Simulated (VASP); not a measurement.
# HgPd (P4/mmm) in VASP: further runs, part 2 of 4

VASP 6.6.1.

### Step 3. Electric field gradients, PBEsol (16.61 Å³/atom)

This run uses another cell than the first one, of 16.61 Å³/atom.

INCAR

```
PREC = Accurate ; ENCUT = 520
EDIFF = 1E-8 ; ISMEAR = -1
SIGMA = 0.05 ; LREAL = F
LASPH = T ; NELM = 80
ALGO = Normal ; ISIF = 2
LWAVE = F ; LCHARG = F
GGA = PS ; LEFG = T
NBANDS = 18
```

KPOINTS

```
Automatic mesh
0
Gamma
  11 11 9
```

POSCAR

```
HgPd
1.0
    3.0096166926      0.0000000000      0.0000000000
    0.0000000000      3.0096166926      0.0000000000
    0.0000000000      0.0000000000      3.6672207299
Hg Pd
1 1
Direct
    0.0000000000      0.0000000000      0.0000000000
    0.5000000000      0.5000000000      0.5000000000
```

Potentials or basis: VASP PAW PBE potentials, release 64 (Hg, Pd).

The run is started by

```sh
$ cat potpaw_PBE.64/Hg/POTCAR potpaw_PBE.64/Pd/POTCAR > POTCAR
$ mpirun -np 1 vasp_std > vasp.out
```

OUTCAR:

```text
PREC = Accurate
   ENCUT = 520
   EDIFF = 1E-8
   ISMEAR = -1
   LREAL = F
   LASPH = T
   NELM = 80
   ISIF = 2
   GGA = PS

 ion  position               nearest neighbor table
   1  0.000  0.000  0.000-   2 2.81   2 2.81   2 2.81   2 2.81   2 2.81   2 2.81   2 2.81   2 2.81

   2  0.500  0.500  0.500-   1 2.81   1 2.81   1 2.81   1 2.81   1 2.81   1 2.81   1 2.81   1 2.81

  LATTYP: Found a simple tetragonal cell.
 ALAT       =     3.0096166926
 C/A-ratio  =     1.2185009270

  Lattice vectors:

 A1 = (   3.0096166926,   0.0000000000,   0.0000000000)
 A2 = (   0.0000000000,   3.0096166926,   0.0000000000)
 A3 = (   0.0000000000,   0.0000000000,   3.6672207299)

Analysis of symmetry for initial positions (statically):
=====================================================================
 Subroutine PRICEL returns:
 Original cell was already a primitive cell.

 Routine SETGRP: Setting up the symmetry group for a
 simple tetragonal supercell.

 Subroutine GETGRP returns: Found 16 space group operations
 (whereof 16 operations were pure point group operations)
 out of a pool of 16 trial point group operations.

The static configuration has the point symmetry D_4h.

Analysis of symmetry for dynamics (positions and initial velocities):
=====================================================================
 Subroutine PRICEL returns:
 Original cell was already a primitive cell.

 Routine SETGRP: Setting up the symmetry group for a
 simple tetragonal supercell.

 Subroutine GETGRP returns: Found 16 space group operations
 (whereof 16 operations were pure point group operations)
 out of a pool of 16 trial point group operations.

The dynamic configuration has the point symmetry D_4h.

 Subroutine INISYM returns: Found 16 space group operations
 (whereof 16 operations are pure point group operations),
 and found     1 'primitive' translations

----------------------------------------------------------------------------------------

                                     Primitive cell

  volume of cell :      33.2169

  direct lattice vectors                    reciprocal lattice vectors
     3.009616693  0.000000000  0.000000000     0.332268226  0.000000000  0.000000000
     0.000000000  3.009616693  0.000000000     0.000000000  0.332268226  0.000000000
     0.000000000  0.000000000  3.667220730     0.000000000  0.000000000  0.272686068

  length of vectors
     3.009616693  3.009616693  3.667220730     0.332268226  0.332268226  0.272686068

  position of ions in fractional coordinates (direct lattice)
     0.000000000  0.000000000  0.000000000
     0.500000000  0.500000000  0.500000000

  ion indices of the primitive-cell ions
   primitive index   ion index
                 1           1
                 2           2

----------------------------------------------------------------------------------------

 KPOINTS: Automatic mesh

Automatic generation of k-mesh.
 Grid dimensions read from file:
[... 71 lines left out ...]
   ISIF   =      2    stress and relaxation
   ISYM   =      2    0-nonsym 1-usesym 2-fastsym
   POTIM  = 0.5000    time-step for ionic-motion
   TEBEG  =    0.0;   TEEND  =   0.0 temperature during run
   PSTRESS=    0.0 pullay stress
   NELECT =      22.0000    total number of electrons
   NUPDOWN=      -1.0000    fix difference up-down
   EMIN   =  10.00;   EMAX   =-10.00  energy-range for DOS
   EFERMI =   0.00;   METHOD = LEGACY
   ISMEAR =    -1;   SIGMA  =   0.05  broadening in eV -4-tet -1-fermi 0-gaus
   EFERMI_NEDOS =   21; number of points for ismear=-14 and -15
   IALGO  =     38    algorithm
   IMIX   =      4    mixing-type and parameters
     AMIX     =   0.40;   BMIX     =  1.00
     AMIX_MAG =   1.60;   BMIX_MAG =  1.00
  volume/ion in A,a.u.               =      16.61       112.08
  Fermi-wavevector in a.u.,A,eV,Ry     =   1.427017  2.696672 27.706611  2.036378
  Thomas-Fermi vector in A             =   2.547232
   LORBIT       =      0    0 simple, 1 ext, 2 COOP (PROOUT), +10 PAW based schemes
   GGA     = PS    functional components
   LHFCALC =     F    Hartree Fock is set to
   AEXX    =    0.0000 exact exchange contribution
   IVDW    =     0    specifies the selected vdW correction
   LEPSILON=     F    determine dielectric tensor
   LRPA    =     F    only Hartree local field effects (RPA)
 non-spin polarized calculation
  energy-cutoff  :      520.00
  volume of cell :       33.22
 maximum number of plane-waves:       914
 NGX is ok and might be reduce to    24
   NGX = 11   NGY = 11   NGZ = 13

 number of electron      21.9999999 magnetization

 Free energy of the ion-electron system (eV)
  ---------------------------------------------------
  ext. energy  EPLUGINS =         0.00000000
  ---------------------------------------------------
  free energy    TOTEN  =        -6.97431831 eV

  energy without entropy =       -6.97044091  energy(sigma->0) =       -6.97237961

 E-fermi :   7.0464     XC(G=0): -12.8526

 val. band max:        7.0214081240   @ k =   0.0000   0.0000   0.2222
 cond. band min:       7.0499681596   @ k =   0.1818   0.0909   0.3333
 fundamental gap:      0.0285600356
 Fermi energy:         7.0464263494

 k-point     1 :       0.0000    0.0000    0.0000
  band No.  band energies     occupation
      1      -2.9278      2.00000
      2      -1.6541      2.00000
      3      -1.3640      2.00000
      4       0.0017      2.00000
      5       0.0017      2.00000
      6       0.5170      2.00000
[... 481 lines left out ...]
      5       0.0783      2.00000
      6       0.3473      2.00000
[... 10 lines left out ...]
     17      22.6549      0.00000
     18      23.6522      0.00000

 [... further k-points ...]

------------------------ aborting loop because EDIFF is reached ----------------------------------------

  FORCE on cell =-STRESS in cart. coord.  units (eV):
  Direction    XX          YY          ZZ          XY          YZ          ZX
  --------------------------------------------------------------------------------------
  -------------------------------------------------------------------------------------
  Total        0.8389698      0.8389698      1.0163739      0.0000000      0.0000000      0.0000000
  in kB       40.4666714     40.4666714     49.0235399      0.0000000      0.0000000      0.0000000
  external PRESSURE =      43.3189609 kB  Pullay stress =       0.0000000 kB

 VOLUME and BASIS-vectors are now :
 -----------------------------------------------------------------------------
  energy-cutoff  :      520.00
  volume of cell :       33.22
      direct lattice vectors                 reciprocal lattice vectors
     3.009616693  0.000000000  0.000000000     0.332268226  0.000000000  0.000000000
     0.000000000  3.009616693  0.000000000     0.000000000  0.332268226  0.000000000
     0.000000000  0.000000000  3.667220730     0.000000000  0.000000000  0.272686068

 POSITION                                       TOTAL-FORCE (eV/Angst)
 -----------------------------------------------------------------------------------
      0.00000      0.00000      0.00000         0.000000      0.000000      0.000000
      1.50481      1.50481      1.83361         0.000000      0.000000      0.000000
 -----------------------------------------------------------------------------------
    total drift:                                0.000000      0.000000     -0.000000

  FREE ENERGIE OF THE ION-ELECTRON SYSTEM (eV)
  ---------------------------------------------------
  free  energy   TOTEN  =        -6.9743183055 eV

  energy  without entropy=       -6.9704409117  energy(sigma->0) =       -6.97237961

 Electric field gradients (V/A^2)
---------------------------------------------------------------------
 ion       V_xx      V_yy      V_zz      V_xy      V_xz      V_yz
---------------------------------------------------------------------
   1      41.765    41.765   -83.529     0.000     0.000    -0.000
   2      -8.780    -8.780    17.560    -0.000    -0.000    -0.000
---------------------------------------------------------------------

 Electric field gradients after diagonalization (V/A^2)
 (convention: |V_zz| > |V_xx| > |V_yy|)
----------------------------------------------------------------------
 ion       V_xx      V_yy      V_zz     asymmetry (V_yy - V_xx)/ V_zz
----------------------------------------------------------------------
   1      41.765    41.765   -83.529       0.000
   2      -8.780    -8.780    17.560       0.000
----------------------------------------------------------------------

           NMR quadrupolar parameters

 Cq : quadrupolar parameter    Cq=e*Q*V_zz/h
 eta: asymmetry parameters     (V_yy - V_xx)/ V_zz
 Q  : nuclear electric quadrupole moment in mb (millibarn)
----------------------------------------------------------------------
 ion       Cq(MHz)       eta       Q (mb)
----------------------------------------------------------------------
   1      -0.202       0.000       1.000
   2       0.042       0.000       1.000
----------------------------------------------------------------------
```

OSZICAR:

```text
N       E                     dE             d eps       ncg     rms          rms(c)
DAV:   1     0.151021727356E+03    0.15102E+03   -0.11876E+04  3844   0.122E+03
DAV:   2    -0.434935797852E+01   -0.15537E+03   -0.14704E+03  3894   0.300E+02
DAV:   3    -0.735296858780E+01   -0.30036E+01   -0.29939E+01  4348   0.473E+01
DAV:   4    -0.736596002617E+01   -0.12991E-01   -0.12990E-01  4248   0.280E+00
DAV:   5    -0.736612486590E+01   -0.16484E-03   -0.16484E-03  4234   0.359E-01    0.106E+01
DAV:   6    -0.702364393447E+01    0.34248E+00   -0.57251E-01  4142   0.125E+01    0.780E+00
DAV:   7    -0.698539633823E+01    0.38248E-01   -0.21139E-01  3990   0.414E+00    0.286E+00
DAV:   8    -0.697598663809E+01    0.94097E-02   -0.42185E-02  4034   0.224E+00    0.125E+00
DAV:   9    -0.697433917287E+01    0.16475E-02   -0.80870E-03  4070   0.129E+00    0.169E-01
DAV:  10    -0.697431790993E+01    0.21263E-04   -0.23740E-04  4078   0.131E-01    0.601E-02
DAV:  11    -0.697431859098E+01   -0.68105E-06   -0.35534E-05  4086   0.575E-02    0.541E-03
DAV:  12    -0.697431816487E+01    0.42610E-06   -0.24832E-06  4132   0.223E-02    0.553E-03
DAV:  13    -0.697431830660E+01   -0.14173E-06   -0.19834E-07  4244   0.619E-03    0.588E-04
DAV:  14    -0.697431830553E+01    0.10746E-08   -0.11328E-08  2236   0.130E-03
   1 F= -.69743183E+01 E0= -.69723796E+01  d E =-.387739E-02
```

It took 24 s on 1 thread of AMD EPYC 9R45 (Zen 5), shared host; peak memory 0.16 GiB.

What came out:

- Free energy: -6.9743 eV
- Pressure: 4.3 GPa
- Band gap on the k mesh: zero (bands 11 and 12 overlap by 3.42 eV)
- Largest electric field gradient by atom: Hg -83.5; Pd +17.6 V/Å²

Stress tensor (GPa, compression positive):
```
4.05 0.00 0.00
0.00 4.05 0.00
0.00 0.00 4.90
```

Electric field gradients, principal values (V/Å²):
```tsv
atom	least	middle	greatest (by size)
1 Hg	41.765	41.765	-83.529
2 Pd	-8.780	-8.780	17.560
```

Caveat: the cell stands under pressure; without QUAD_EFG the Cq values of the log hold for a quadrupole moment of 1 mb, not for the nuclei; the PAW data sets were made with another functional, which shifts forces and pressure a little; spin-orbit coupling is left out, which moves the levels of the heavy elements.

[end of part 2 of 4]

The gap in the log of VASP goes by the Fermi energy; the results here count the filled bands.